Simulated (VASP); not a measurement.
# HfNi (Cmcm) in VASP: single point with PBEsol

Aim: the single point of HfNi with PBEsol.

Program: VASP 6.6.1. These are calculated values, not measurements. Logs are shortened: lines on timing, memory, paths and dates and some standing lists are left out, and cuts for length are marked.

### 1 The cell of the first run

It takes space group Cmcm (No. 63, orthorhombic). Conventional cell: a = 3.202 Å, b = 9.834 Å, c = 4.035 Å, α = 90.00°, β = 90.00°, γ = 90.00°. Hf (site symmetry m2m) has 7 Ni at 2.63 to 2.72 Å and 8 Hf at 3.20 to 3.40 Å within 3.5 Å. Ni (site symmetry m2m) has 4 Ni at 2.61 to 3.20 Å and 7 Hf at 2.63 to 2.72 Å within 3.4 Å.

### 2 Single point, PBEsol, collinear spin, ferromagnetic start

File INCAR:

```
  ALGO = Normal
  EDIFF = 1E-6
  ENCUT = 520
  GGA = PS
  ISIF = 2
  ISMEAR = -1
  ISPIN = 2
  LASPH = T
  LCHARG = F
  LMAXMIX = 4
  LORBIT = 11
  LREAL = F
  LWAVE = F
  MAGMOM = 1.2 1.2 1.2 1.2
  NBANDS = 32
  NELM = 150
  NUPDOWN = 4.8
  PREC = Accurate
  SIGMA = 0.08
```

File KPOINTS:

```
k-points
0
Gamma
  9 9 7
```

File POSCAR:

```
HfNi
1.0
    1.6009300600     -4.9169400600      0.0000000000
    1.6009300600      4.9169400600      0.0000000000
    0.0000000000      0.0000000000      4.0348934400
Hf Ni
2 2
Direct
    0.8610144000      0.1389856000      0.7500000000
    0.1389856000      0.8610144000      0.2500000000
    0.5842545100      0.4157454900      0.7500000000
    0.4157454900      0.5842545100      0.2500000000
```

Potentials or basis: VASP PAW PBE potentials, release 64 (Hf_pv, Ni).

Run with:

```
$ cat potpaw_PBE.64/Hf_pv/POTCAR potpaw_PBE.64/Ni/POTCAR > POTCAR
$ mpirun -np 1 vasp_std > vasp.out
```

OUTCAR:

```text
EDIFF = 1E-6
   ENCUT = 520
   GGA = PS
   ISIF = 2
   ISMEAR = -1
   ISPIN = 2
   LASPH = T
   LORBIT = 11
   LREAL = F
   NELM = 150
   NUPDOWN = 4.8
   PREC = Accurate

 ion  position               nearest neighbor table
   1  0.861  0.139  0.750-   4 2.63   4 2.63   4 2.63   4 2.63   3 2.72   3 2.72   3 2.72   2 3.38
                             2 3.38   2 3.38   2 3.38   2 3.40   2 3.40
   2  0.139  0.861  0.250-   3 2.63   3 2.63   3 2.63   3 2.63   4 2.72   4 2.72   4 2.72   1 3.38
                             1 3.38   1 3.38   1 3.38   1 3.40   1 3.40
   3  0.584  0.416  0.750-   4 2.61   4 2.61   2 2.63   2 2.63   2 2.63   2 2.63   1 2.72   1 2.72
                             1 2.72
   4  0.416  0.584  0.250-   3 2.61   3 2.61   1 2.63   1 2.63   1 2.63   1 2.63   2 2.72   2 2.72
                             2 2.72

  LATTYP: Found a base centered orthorhombic cell.
 ALAT       =     3.2018601200
 B/A-ratio  =     3.0713022279
 C/A-ratio  =     1.2601716780

  Lattice vectors:

 A1 = (   1.6009300600,  -4.9169400600,   0.0000000000)
 A2 = (   1.6009300600,   4.9169400600,   0.0000000000)
 A3 = (   0.0000000000,   0.0000000000,   4.0348934400)

Analysis of symmetry for initial positions (statically):
=====================================================================
 Subroutine PRICEL returns:
 Original cell was already a primitive cell.

 Routine SETGRP: Setting up the symmetry group for a
 base centered orthorhombic supercell.

 Subroutine GETGRP returns: Found  8 space group operations
 (whereof  4 operations were pure point group operations)
 out of a pool of  8 trial point group operations.

The static configuration has the point symmetry C_2h.
 The point group associated with its full space group is D_2h.

Analysis of symmetry for dynamics (positions and initial velocities):
=====================================================================
 Subroutine PRICEL returns:
 Original cell was already a primitive cell.

 Routine SETGRP: Setting up the symmetry group for a
 base centered orthorhombic supercell.

 Subroutine GETGRP returns: Found  8 space group operations
 (whereof  4 operations were pure point group operations)
 out of a pool of  8 trial point group operations.

The dynamic configuration has the point symmetry C_2h.
 The point group associated with its full space group is D_2h.

Analysis of structural, dynamic, and magnetic symmetry:
=====================================================================
 Subroutine PRICEL returns:
 Original cell was already a primitive cell.

 Routine SETGRP: Setting up the symmetry group for a
 base centered orthorhombic supercell.

 Subroutine GETGRP returns: Found  8 space group operations
 (whereof  4 operations were pure point group operations)
 out of a pool of  8 trial point group operations.

The overall configuration has the point symmetry C_2h.
 The point group associated with its full space group is D_2h.

 Subroutine INISYM returns: Found  8 space group operations
 (whereof  4 operations are pure point group operations),
 and found     1 'primitive' translations

----------------------------------------------------------------------------------------

                                     Primitive cell

  volume of cell :      63.5228

  direct lattice vectors                    reciprocal lattice vectors
     1.600930060 -4.916940060  0.000000000     0.312318453 -0.101689261  0.000000000
     1.600930060  4.916940060  0.000000000     0.312318453  0.101689261  0.000000000
     0.000000000  0.000000000  4.034893440     0.000000000  0.000000000  0.247838020

  length of vectors
     5.171003443  5.171003443  4.034893440     0.328456271  0.328456271  0.247838020

  position of ions in fractional coordinates (direct lattice)
     0.861014400  0.138985600  0.750000000
     0.138985600  0.861014400  0.250000000
     0.584254510  0.415745490  0.750000000
     0.415745490  0.584254510  0.250000000

  ion indices of the primitive-cell ions
   primitive index   ion index
                 1           1
                 2           2
                 3           3
                 4           4

----------------------------------------------------------------------------------------

 KPOINTS: k-points

Automatic generation of k-mesh.
 Grid dimensions read from file:
 generate k-points for:    9    9    7

 Generating k-lattice:

  Cartesian coordinates                     Fractional coordinates (reciprocal lattice)
     0.034702050 -0.011298807  0.000000000     0.111111111 -0.000000000  0.000000000
     0.034702050  0.011298807  0.000000000    -0.000000000  0.111111111  0.000000000
     0.000000000  0.000000000  0.035405431     0.000000000  0.000000000  0.142857143

  Length of vectors
     0.036495141  0.036495141  0.035405431

  Shift w.r.t. Gamma in fractional coordinates (k-lattice)
     0.000000000  0.000000000  0.000000000

 Subroutine IBZKPT returns following result:
 ===========================================

 Found    100 irreducible k-points:

 Following reciprocal coordinates:
            Coordinates               Weight
  0.000000  0.000000  0.000000      1.000000
  0.111111 -0.000000  0.000000      4.000000
  0.222222  0.000000  0.000000      4.000000
  0.333333  0.000000  0.000000      4.000000
  0.444444  0.000000  0.000000      4.000000
  0.111111  0.111111  0.000000      2.000000
[... 16 lines left out ...]
 -0.333333  0.333333  0.000000      2.000000
  0.444444  0.444444  0.000000      2.000000
 [... further k-points ...]
   k-points           NKPTS =    100   k-points in BZ     NKDIM =    100   number of bands    NBANDS=     32
   number of dos      NEDOS =    301   number of ions     NIONS =      4
   total plane-waves  NPLWV =  48000
   dimension x,y,z NGX =    40 NGY =   40 NGZ =   30
   dimension x,y,z NGXF=    80 NGYF=   80 NGZF=   60
   ions per type =               2   2
   NGX,Y,Z   is equivalent  to a cutoff of  12.86, 12.86, 12.36 a.u.
   NGXF,Y,Z  is equivalent  to a cutoff of  25.72, 25.72, 24.72 a.u.
 SYSTEM =  unknown system
   PREC   = accura    normal or accurate (medium, high low for compatibility)
   ISTART =      0    job   : 0-new  1-cont  2-samecut
   ICHARG =      2    charge: 1-file 2-atom 10-const
   ISPIN  =      2    spin polarized calculation?
   LNONCOLLINEAR =      F non collinear calculations
   LSORBIT =      F    spin-orbit coupling
   LASPH  =      T    aspherical Exc in radial PAW
   ENCUT  =  520.0 eV  38.22 Ry    6.18 a.u.   9.61  9.61  7.50*2*pi/ulx,y,z
   NELM   =    150;   NELMIN=  2; NELMDL= -5     # of ELM steps
   EDIFF  = 0.1E-05   stopping-criterion for ELM
   LREAL  =      F    real-space projection
   EDIFFG = 0.1E-04   stopping-criterion for IOM
   NSW    =      0    number of steps for IOM
   IBRION =     -1    ionic relax: 0-MD 1-quasi-New 2-CG
   NFREE  =      0    steps in history (QN), initial steepest desc. (CG)
   ISIF   =      2    stress and relaxation
   ISYM   =      2    0-nonsym 1-usesym 2-fastsym
   POTIM  = 0.5000    time-step for ionic-motion
   TEBEG  =    0.0;   TEEND  =   0.0 temperature during run
   PSTRESS=    0.0 pullay stress
   NELECT =      40.0000    total number of electrons
   NUPDOWN=       4.8000    fix difference up-down
   EMIN   =  10.00;   EMAX   =-10.00  energy-range for DOS
   EFERMI =   0.00;   METHOD = LEGACY
   ISMEAR =    -1;   SIGMA  =   0.08  broadening in eV -4-tet -1-fermi 0-gaus
   EFERMI_NEDOS =   21; number of points for ismear=-14 and -15
   IALGO  =     38    algorithm
   IMIX   =      4    mixing-type and parameters
     AMIX     =   0.40;   BMIX     =  1.00
     AMIX_MAG =   1.60;   BMIX_MAG =  1.00
  volume/ion in A,a.u.               =      15.88       107.17
  Fermi-wavevector in a.u.,A,eV,Ry     =   1.403196  2.651656 26.789319  1.968959
  Thomas-Fermi vector in A             =   2.525882
   LORBIT       =     11    0 simple, 1 ext, 2 COOP (PROOUT), +10 PAW based schemes
   GGA     = PS    functional components
   LHFCALC =     F    Hartree Fock is set to
   AEXX    =    0.0000 exact exchange contribution
   IVDW    =     0    specifies the selected vdW correction
   LEPSILON=     F    determine dielectric tensor
   LRPA    =     F    only Hartree local field effects (RPA)
 spin polarized calculation
  energy-cutoff  :      520.00
  volume of cell :       63.52
 maximum number of plane-waves:      1729
   NGX = 19   NGY = 19   NGZ = 15

 number of electron      40.0000003 magnetization       4.8000000

 Free energy of the ion-electron system (eV)
  ---------------------------------------------------
  ext. energy  EPLUGINS =         0.00000000
  ---------------------------------------------------
  free energy    TOTEN  =       -32.72284139 eV

  energy without entropy =      -32.63981476  energy(sigma->0) =      -32.68132808

 E-fermi :   5.3649     XC(G=0): -12.2436

 val. band max:        7.5600274011   @ k =   0.3333   0.0000   0.1429
 cond. band min:       5.3667290015   @ k =   0.1111  -0.0000   0.2857
 fundamental gap:     -2.1932983996
 Fermi energy:         7.5628485627

 spin component 1

 k-point     1 :       0.0000    0.0000    0.0000
  band No.  band energies     occupation
      1     -23.9588      1.00000
      2     -23.9049      1.00000
      3     -23.6942      1.00000
      4     -23.6348      1.00000
      5     -23.6070      1.00000
      6     -23.5533      1.00000
[... 24 lines left out ...]
     31      15.2722      0.00000
     32      16.1375      0.00000

 k-point     2 :       0.1111   -0.0000    0.0000
  band No.  band energies     occupation
      1     -23.9478      1.00000
      2     -23.8951      1.00000
      3     -23.6955      1.00000
      4     -23.6772      1.00000
      5     -23.6162      1.00000
      6     -23.6053      1.00000
[... 24 lines left out ...]
     31      14.9562      0.00000
     32      16.6168      0.00000
[... 733 lines left out ...]
     31      14.9774      0.00000
     32      15.5907      0.00000

 k-point    24 :       0.4444    0.4444    0.0000
  band No.  band energies     occupation
      1     -23.8287      1.00000
      2     -23.8112      1.00000
      3     -23.8041      1.00000
      4     -23.7639      1.00000
      5     -23.6652      1.00000
      6     -23.5834      1.00000
[... 24 lines left out ...]
     31      14.8037      0.00000
     32      16.0332      0.00000

 [... further k-points ...]

 spin component 2

 k-point     1 :       0.0000    0.0000    0.0000
  band No.  band energies     occupation
      1     -23.4972      1.00000
      2     -23.4789      1.00000
      3     -23.2818      1.00000
      4     -23.1933      1.00000
      5     -23.1637      1.00000
      6     -23.1136      1.00000
[... 24 lines left out ...]
     31      16.2117      0.00000
     32      17.0109      0.00000

 k-point     2 :       0.1111   -0.0000    0.0000
  band No.  band energies     occupation
      1     -23.4866      1.00000
      2     -23.4697      1.00000
      3     -23.2830      1.00000
      4     -23.2311      1.00000
      5     -23.1739      1.00000
      6     -23.1622      1.00000
[... 24 lines left out ...]
     31      15.8952      0.00000
     32      17.4816      0.00000
[... 733 lines left out ...]
     31      15.8150      0.00000
     32      16.4762      0.00000

 k-point    24 :       0.4444    0.4444    0.0000
  band No.  band energies     occupation
      1     -23.4069      1.00000
      2     -23.3567      1.00000
      3     -23.3534      1.00000
      4     -23.3477      1.00000
      5     -23.2184      1.00000
      6     -23.1414      1.00000
[... 24 lines left out ...]
     31      15.6085      0.00000
     32      16.7648      0.00000

 [... further k-points ...]
[... 5 lines left out ...]
  --------------------------------------------------------------------------------------
  -------------------------------------------------------------------------------------
  Total        2.9200826      1.4152106      1.8467363      0.0000000     -0.0000000      0.0000000
  in kB       73.6506157     35.6945843     46.5785680      0.0000000     -0.0000000      0.0000000
  external PRESSURE =      51.9745894 kB  Pullay stress =       0.0000000 kB

 VOLUME and BASIS-vectors are now :
 -----------------------------------------------------------------------------
  energy-cutoff  :      520.00
  volume of cell :       63.52
      direct lattice vectors                 reciprocal lattice vectors
     1.600930060 -4.916940060  0.000000000     0.312318453 -0.101689261  0.000000000
     1.600930060  4.916940060  0.000000000     0.312318453  0.101689261  0.000000000
     0.000000000  0.000000000  4.034893440     0.000000000  0.000000000  0.247838020

 POSITION                                       TOTAL-FORCE (eV/Angst)
 -----------------------------------------------------------------------------------
      1.60093     -3.55017      3.02617         0.000000      0.737144      0.000000
      1.60093      3.55017      1.00872         0.000000     -0.737144     -0.000000
      1.60093     -0.82855      3.02617         0.000000      0.624274     -0.000000
      1.60093      0.82855      1.00872         0.000000     -0.624274     -0.000000
 -----------------------------------------------------------------------------------
    total drift:                                0.000000      0.000000     -0.000000

  FREE ENERGIE OF THE ION-ELECTRON SYSTEM (eV)
  ---------------------------------------------------
  free  energy   TOTEN  =       -32.7228413911 eV

  energy  without entropy=      -32.6398147602  energy(sigma->0) =      -32.68132808

 total charge

# of ion       s       p       d       tot
------------------------------------------
    1        0.366   6.468   1.622   8.456
    2        0.366   6.468   1.622   8.456
    3        0.591   0.491   8.330   9.412
    4        0.591   0.491   8.330   9.412
--------------------------------------------------
tot          1.914  13.919  19.904  35.737

 magnetization (x)

# of ion       s       p       d       tot
------------------------------------------
    1        0.025   0.210   0.710   0.945
    2        0.025   0.210   0.710   0.945
    3        0.050   0.223   0.702   0.974
    4        0.050   0.223   0.702   0.974
--------------------------------------------------
tot          0.149   0.865   2.823   3.838
```

Run time: 14 min. Hardware: 1 thread of Intel Xeon (Emerald Rapids), shared host; peak memory 0.46 GiB.

What came out:

```yaml
Free_energy: -32.7228 eV
Pressure: 5.2 GPa
Largest_force: 0.737 eV/Å
Net_moment: 4.80 μB per cell
Site_moments: Hf +0.94; Ni +0.97 μB
Valence_electrons_inside_the_program's_atomic_spheres: Hf 8.46; Ni 9.41
```

Forces in eV/Å, atoms in the order of the input:
```
Hf   0.000  0.737  0.000
Hf   0.000 -0.737  0.000
Ni   0.000  0.624  0.000
Ni   0.000 -0.624  0.000
```

Caveat: the cell stands under pressure; the PAW data sets were made with another functional, which shifts forces and pressure a little; spin-orbit coupling is left out, which moves the levels of the heavy elements; the total moment is fixed, so each spin has its own Fermi level and the state may be an excited one.
